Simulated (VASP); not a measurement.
# CuS (I4/mmm) in VASP: a series of runs

Runs on CuS. Level: PBEsol. Tasks: single point.

Everything below comes from runs of VASP 6.6.1. Logs are shortened: lines on timing, memory, paths and dates and some standing lists are left out, and cuts for length are marked.

## 1. The cell of the first run

It takes space group I4/mmm (No. 139, tetragonal). The conventional cell has a = 3.382 Å, b = 3.382 Å, c = 4.880 Å, α = 90.00°, β = 90.00°, γ = 90.00°. Cu (site symmetry 4/mmm) has 6 S at 2.39 to 2.44 Å within 3.2 Å. S (site symmetry 4/mmm) has 6 Cu at 2.39 to 2.44 Å within 3.2 Å.

## 2. Single point, PBEsol (strain -0.0200 x Voigt [1, 1, 0, 0, 0, 0])

The input, INCAR:

```
ALGO = Normal
EDIFF = 1E-6
ENCUT = 520
GGA = PS
ISIF = 2
ISMEAR = 0
LASPH = T
LCHARG = F
LREAL = F
LWAVE = F
NBANDS = 16
NELM = 80
PREC = Accurate
SIGMA = 0.15
```

The input, KPOINTS:

```
k-points
0
Gamma
  16 16 16
```

The input, POSCAR:

```
CuS
1.0
    0.0000000000      2.3911049400      2.4399030000
    2.3911049400      0.0000000000      2.4399030000
    2.3911049400      2.3911049400      0.0000000000
Cu S
1 1
Direct
    0.0000000000      0.0000000000      0.0000000000
    0.5000000000      0.5000000000      0.5000000000
```

Potentials or basis: VASP PAW PBE potentials, release 64 (Cu, S).

On the command line:

```
cat potpaw_PBE.64/Cu/POTCAR potpaw_PBE.64/S/POTCAR > POTCAR
mpirun -np 1 vasp_std > vasp.out
```

OUTCAR:

```text
EDIFF = 1E-6
   ENCUT = 520
   GGA = PS
   ISIF = 2
   ISMEAR = 0
   LASPH = T
   LREAL = F
   NELM = 80
   PREC = Accurate

 ion  position               nearest neighbor table
   1  0.000  0.000  0.000-   2 2.39   2 2.39   2 2.39   2 2.39   2 2.44   2 2.44
   2  0.500  0.500  0.500-   1 2.39   1 2.39   1 2.39   1 2.39   1 2.44   1 2.44

  LATTYP: Found a body centered tetragonal cell.
 ALAT       =     3.3815330352
 C/A-ratio  =     1.4430750636

  Lattice vectors:

 A1 = (  -2.3911049400,   0.0000000000,   2.4399030000)
 A2 = (   2.3911049400,   0.0000000000,   2.4399030000)
 A3 = (   0.0000000000,   2.3911049400,  -2.4399030000)

Analysis of symmetry for initial positions (statically):
=====================================================================
 Subroutine PRICEL returns:
 Original cell was already a primitive cell.

 Routine SETGRP: Setting up the symmetry group for a
 body centered tetragonal supercell.

 Subroutine GETGRP returns: Found 16 space group operations
 (whereof 16 operations were pure point group operations)
 out of a pool of 16 trial point group operations.

The static configuration has the point symmetry D_4h.

Analysis of symmetry for dynamics (positions and initial velocities):
=====================================================================
 Subroutine PRICEL returns:
 Original cell was already a primitive cell.

 Routine SETGRP: Setting up the symmetry group for a
 body centered tetragonal supercell.

 Subroutine GETGRP returns: Found 16 space group operations
 (whereof 16 operations were pure point group operations)
 out of a pool of 16 trial point group operations.

The dynamic configuration has the point symmetry D_4h.

 Subroutine INISYM returns: Found 16 space group operations
 (whereof 16 operations are pure point group operations),
 and found     1 'primitive' translations

----------------------------------------------------------------------------------------

                                     Primitive cell

  volume of cell :      27.8997

  direct lattice vectors                    reciprocal lattice vectors
     0.000000000  2.391104940  2.439903000    -0.209108346  0.209108346  0.204926179
     2.391104940  0.000000000  2.439903000     0.209108346 -0.209108346  0.204926179
     2.391104940  2.391104940  0.000000000     0.209108346  0.209108346 -0.204926179

  length of vectors
     3.416212740  3.416212740  3.381533035     0.359787910  0.359787910  0.359787910

  position of ions in fractional coordinates (direct lattice)
     0.000000000  0.000000000  0.000000000
     0.500000000  0.500000000  0.500000000

  ion indices of the primitive-cell ions
   primitive index   ion index
                 1           1
                 2           2

----------------------------------------------------------------------------------------

 KPOINTS: k-points

Automatic generation of k-mesh.
 Grid dimensions read from file:
 generate k-points for:   16   16   16

 Generating k-lattice:

  Cartesian coordinates                     Fractional coordinates (reciprocal lattice)
    -0.013069272  0.013069272  0.012807886     0.062500000  0.000000000  0.000000000
     0.013069272 -0.013069272  0.012807886     0.000000000  0.062500000  0.000000000
     0.013069272  0.013069272 -0.012807886    -0.000000000 -0.000000000  0.062500000

  Length of vectors
     0.022486744  0.022486744  0.022486744

  Shift w.r.t. Gamma in fractional coordinates (k-lattice)
     0.000000000  0.000000000  0.000000000

 Subroutine IBZKPT returns following result:
 ===========================================

 Found    349 irreducible k-points:

 Following reciprocal coordinates:
            Coordinates               Weight
  0.000000  0.000000  0.000000      1.000000
  0.062500  0.000000  0.000000      8.000000
  0.125000  0.000000  0.000000      8.000000
  0.187500  0.000000  0.000000      8.000000
  0.250000  0.000000  0.000000      8.000000
  0.312500  0.000000  0.000000      8.000000
[... 16 lines left out ...]
 -0.125000  0.062500  0.000000      8.000000
 -0.062500  0.062500  0.000000      4.000000
 [... further k-points ...]
   k-points           NKPTS =    349   k-points in BZ     NKDIM =    349   number of bands    NBANDS=     16
   number of dos      NEDOS =    301   number of ions     NIONS =      2
   total plane-waves  NPLWV =  21952
   dimension x,y,z NGX =    28 NGY =   28 NGZ =   28
   dimension x,y,z NGXF=    56 NGYF=   56 NGZF=   56
   ions per type =               1   1
   NGX,Y,Z   is equivalent  to a cutoff of  13.63, 13.63, 13.77 a.u.
   NGXF,Y,Z  is equivalent  to a cutoff of  27.25, 27.25, 27.53 a.u.
 SYSTEM =  unknown system
   PREC   = accura    normal or accurate (medium, high low for compatibility)
   ISTART =      0    job   : 0-new  1-cont  2-samecut
   ICHARG =      2    charge: 1-file 2-atom 10-const
   ISPIN  =      1    spin polarized calculation?
   LNONCOLLINEAR =      F non collinear calculations
   LSORBIT =      F    spin-orbit coupling
   LASPH  =      T    aspherical Exc in radial PAW
   ENCUT  =  520.0 eV  38.22 Ry    6.18 a.u.   6.35  6.35  6.29*2*pi/ulx,y,z
   NELM   =     80;   NELMIN=  2; NELMDL= -5     # of ELM steps
   EDIFF  = 0.1E-05   stopping-criterion for ELM
   LREAL  =      F    real-space projection
[... 7 lines left out ...]
   TEBEG  =    0.0;   TEEND  =   0.0 temperature during run
   PSTRESS=    0.0 pullay stress
   NELECT =      17.0000    total number of electrons
   NUPDOWN=      -1.0000    fix difference up-down
   EMIN   =  10.00;   EMAX   =-10.00  energy-range for DOS
   EFERMI =   0.00;   METHOD = LEGACY
   ISMEAR =     0;   SIGMA  =   0.15  broadening in eV -4-tet -1-fermi 0-gaus
   EFERMI_NEDOS =   21; number of points for ismear=-14 and -15
   IALGO  =     38    algorithm
   IMIX   =      4    mixing-type and parameters
     AMIX     =   0.40;   BMIX     =  1.00
     AMIX_MAG =   1.60;   BMIX_MAG =  1.00
  volume/ion in A,a.u.               =      13.95        94.14
  Fermi-wavevector in a.u.,A,eV,Ry     =   1.387899  2.622749 26.208408  1.926264
  Thomas-Fermi vector in A             =   2.512076
   LORBIT       =      0    0 simple, 1 ext, 2 COOP (PROOUT), +10 PAW based schemes
   GGA     = PS    functional components
   LHFCALC =     F    Hartree Fock is set to
   AEXX    =    0.0000 exact exchange contribution
   IVDW    =     0    specifies the selected vdW correction
   LEPSILON=     F    determine dielectric tensor
   LRPA    =     F    only Hartree local field effects (RPA)
 non-spin polarized calculation
 Gauss-broadening in eV      SIGMA  =   0.15
  energy-cutoff  :      520.00
  volume of cell :       27.90
 maximum number of plane-waves:       766
 NGX is ok and might be reduce to    28
   NGX = 13   NGY = 13   NGZ = 13

 number of electron      17.0000001 magnetization

 Free energy of the ion-electron system (eV)
  ---------------------------------------------------
  ext. energy  EPLUGINS =         0.00000000
  ---------------------------------------------------
  free energy    TOTEN  =        -8.99963175 eV

  energy without entropy =       -8.99054776  energy(sigma->0) =       -8.99508975

 E-fermi :   7.2854     XC(G=0): -11.7967

 val. band max:        7.2825537871   @ k =  -0.3125   0.0000   0.3125
 cond. band min:       7.2995902228   @ k =   0.5000   0.3125   0.1875
 fundamental gap:      0.0170364357
 Fermi energy:         7.2854341000

 k-point     1 :       0.0000    0.0000    0.0000
  band No.  band energies     occupation
      1      -7.8319      2.00000
      2       4.1589      2.00000
      3       4.1704      2.00000
      4       4.1921      2.00000
      5       4.2496      2.00000
      6       4.2496      2.00000
[... 8 lines left out ...]
     15      20.3798      0.00000
     16      20.8183      0.00000

 k-point     2 :       0.0625    0.0000    0.0000
  band No.  band energies     occupation
      1      -7.7769      2.00000
      2       4.0733      2.00000
      3       4.1007      2.00000
      4       4.1459      2.00000
      5       4.2311      2.00000
      6       4.2591      2.00000
[... 8 lines left out ...]
     15      19.8621      0.00000
     16      20.5592      0.00000

 k-point     3 :       0.1250    0.0000    0.0000
  band No.  band energies     occupation
      1      -7.6145      2.00000
      2       3.8492      2.00000
      3       3.8714      2.00000
      4       3.9048      2.00000
      5       4.2677      2.00000
      6       4.3027      2.00000
[... 8 lines left out ...]
     15      18.9200      0.00000
     16      20.7460      0.00000

 k-point     4 :       0.1875    0.0000    0.0000
  band No.  band energies     occupation
      1      -7.3527      2.00000
      2       3.2675      2.00000
      3       3.5719      2.00000
      4       3.6156      2.00000
      5       4.3424      2.00000
      6       4.3730      2.00000
[... 8 lines left out ...]
     15      18.7291      0.00000
     16      20.5215      0.00000

 k-point     5 :       0.2500    0.0000    0.0000
  band No.  band energies     occupation
      1      -7.0073      2.00000
      2       2.3686      2.00000
      3       3.3004      2.00000
      4       3.3468      2.00000
      5       4.4352      2.00000
      6       4.4586      2.00000
[... 8 lines left out ...]
     15      19.1812      0.00000
     16      20.3502      0.00000

 k-point     6 :       0.3125    0.0000    0.0000
  band No.  band energies     occupation
      1      -6.6077      2.00000
      2       1.4241      2.00000
      3       3.0672      2.00000
      4       3.1150      2.00000
      5       4.5314      2.00000
      6       4.5465      2.00000
[... 8 lines left out ...]
     15      19.9587      0.00000
     16      20.4297      0.00000

 k-point     7 :       0.3750    0.0000    0.0000
  band No.  band energies     occupation
      1      -6.2057      2.00000
      2       0.5924      2.00000
      3       2.8906      2.00000
      4       2.9389      2.00000
      5       4.6156      2.00000
      6       4.6230      2.00000
[... 8 lines left out ...]
     15      20.7762      0.00000
     16      20.9771      0.00000

 k-point     8 :       0.4375   -0.0000    0.0000
  band No.  band energies     occupation
      1      -5.8875      2.00000
      2       0.0040      2.00000
      3       2.7811      2.00000
      4       2.8294      2.00000
      5       4.6733      2.00000
      6       4.6750      2.00000
[... 8 lines left out ...]
     15      21.5629      0.00000
     16      21.7718      0.00000

 k-point     9 :       0.5000    0.0000    0.0000
  band No.  band energies     occupation
      1      -5.7623      2.00000
      2      -0.2130      2.00000
      3       2.7440      2.00000
      4       2.7923      2.00000
      5       4.6935      2.00000
      6       4.6938      2.00000
[... 8 lines left out ...]
     15      21.9954      0.00000
     16      22.1289      0.00000
[... 172 lines left out ...]
 k-point    19 :      -0.3750    0.0625    0.0000
  band No.  band energies     occupation
      1      -6.0483      2.00000
      2       0.3814      2.00000
      3       2.8169      2.00000
      4       2.8932      2.00000
      5       4.6273      2.00000
      6       4.6554      2.00000
[... 8 lines left out ...]
     15      20.7940      0.00000
     16      22.4560      0.00000

 k-point    20 :      -0.3125    0.0625    0.0000
  band No.  band energies     occupation
      1      -6.4258      2.00000
      2       1.1120      2.00000
      3       2.9459      2.00000
      4       3.0731      2.00000
      5       4.5530      2.00000
      6       4.5865      2.00000
[... 8 lines left out ...]
     15      20.4457      0.00000
     16      21.5624      0.00000

 k-point    21 :      -0.2500    0.0625    0.0000
  band No.  band energies     occupation
      1      -6.8287      2.00000
      2       1.9863      2.00000
      3       3.1347      2.00000
      4       3.3190      2.00000
      5       4.4681      2.00000
      6       4.4954      2.00000
[... 8 lines left out ...]
     15      20.2215      0.00000
     16      20.8550      0.00000

 k-point    22 :      -0.1875    0.0625    0.0000
  band No.  band energies     occupation
      1      -7.1940      2.00000
      2       2.8559      2.00000
      3       3.3699      2.00000
      4       3.6151      2.00000
      5       4.3863      2.00000
      6       4.3975      2.00000
[... 8 lines left out ...]
     15      19.7237      0.00000
     16      20.8240      0.00000

 k-point    23 :      -0.1250    0.0625    0.0000
  band No.  band energies     occupation
      1      -7.4856      2.00000
      2       3.5370      2.00000
      3       3.6304      2.00000
      4       3.9165      2.00000
      5       4.3067      2.00000
      6       4.3200      2.00000
[... 8 lines left out ...]
     15      19.4375      0.00000
     16      21.0014      0.00000

 k-point    24 :      -0.0625    0.0625    0.0000
  band No.  band energies     occupation
      1      -7.6835      2.00000
      2       3.8815      2.00000
      3       3.9374      2.00000
      4       4.1211      2.00000
      5       4.2359      2.00000
      6       4.2782      2.00000
[... 8 lines left out ...]
     15      19.6324      0.00000
     16      20.8792      0.00000

 [... further k-points ...]

------------------------ aborting loop because EDIFF is reached ----------------------------------------

  FORCE on cell =-STRESS in cart. coord.  units (eV):
  Direction    XX          YY          ZZ          XY          YZ          ZX
  --------------------------------------------------------------------------------------
  -------------------------------------------------------------------------------------
  Total        0.1260821      0.1260821     -0.3847570      0.0000000     -0.0000000      0.0000000
  in kB        7.2404267      7.2404267    -22.0951666      0.0000000     -0.0000000      0.0000000
  external PRESSURE =      -2.5381044 kB  Pullay stress =       0.0000000 kB

 VOLUME and BASIS-vectors are now :
 -----------------------------------------------------------------------------
  energy-cutoff  :      520.00
  volume of cell :       27.90
      direct lattice vectors                 reciprocal lattice vectors
     0.000000000  2.391104940  2.439903000    -0.209108346  0.209108346  0.204926179
     2.391104940  0.000000000  2.439903000     0.209108346 -0.209108346  0.204926179
     2.391104940  2.391104940  0.000000000     0.209108346  0.209108346 -0.204926179

 POSITION                                       TOTAL-FORCE (eV/Angst)
 -----------------------------------------------------------------------------------
      0.00000      0.00000      0.00000         0.000000     -0.000000      0.000000
      2.39110      2.39110      2.43990        -0.000000      0.000000     -0.000000
 -----------------------------------------------------------------------------------
    total drift:                               -0.000000      0.000000      0.000000

  FREE ENERGIE OF THE ION-ELECTRON SYSTEM (eV)
  ---------------------------------------------------
  free  energy   TOTEN  =        -8.9996317479 eV

  energy  without entropy=       -8.9905477598  energy(sigma->0) =       -8.99508975
```

Run time: 2.9 min. Hardware: 1 thread of Intel Xeon Platinum 8259CL at 2.50GHz (Skylake/Cascade Lake), shared host; peak memory 0.28 GiB.

What came out:

```
Free energy            : -8.9996 eV
Pressure               : -0.3 GPa
Band gap on the k mesh : zero (an odd number of electrons rules out a gap without spin polarisation)
```

Levels at points of the mesh, in eV from the Fermi level:
| k point | band 7 | band 8 | band 9 | band 10 | band 11 | band 12 |
| --- | --- | --- | --- | --- | --- | --- |
| (0.00, 0.00, 0.00) | -0.84 | -0.84 | -0.73 | 4.08 | 9.65 | 9.78 |
| (0.50, 0.00, 0.00) | -2.25 | 1.07 | 1.22 | 4.22 | 6.17 | 6.40 |
| (0.50, 0.50, 0.00) | -2.45 | -2.45 | -2.04 | 1.34 | 6.11 | 13.47 |
| (0.50, 0.00, 0.50) | -2.47 | -2.46 | -2.03 | 1.16 | 5.97 | 13.68 |

Caveat: the cell differs from its parent crystal (strain -0.0200 x Voigt [1, 1, 0, 0, 0, 0]); the PAW data sets were made with another functional, which shifts forces and pressure a little.

(Part 1 of 2 ends here.)
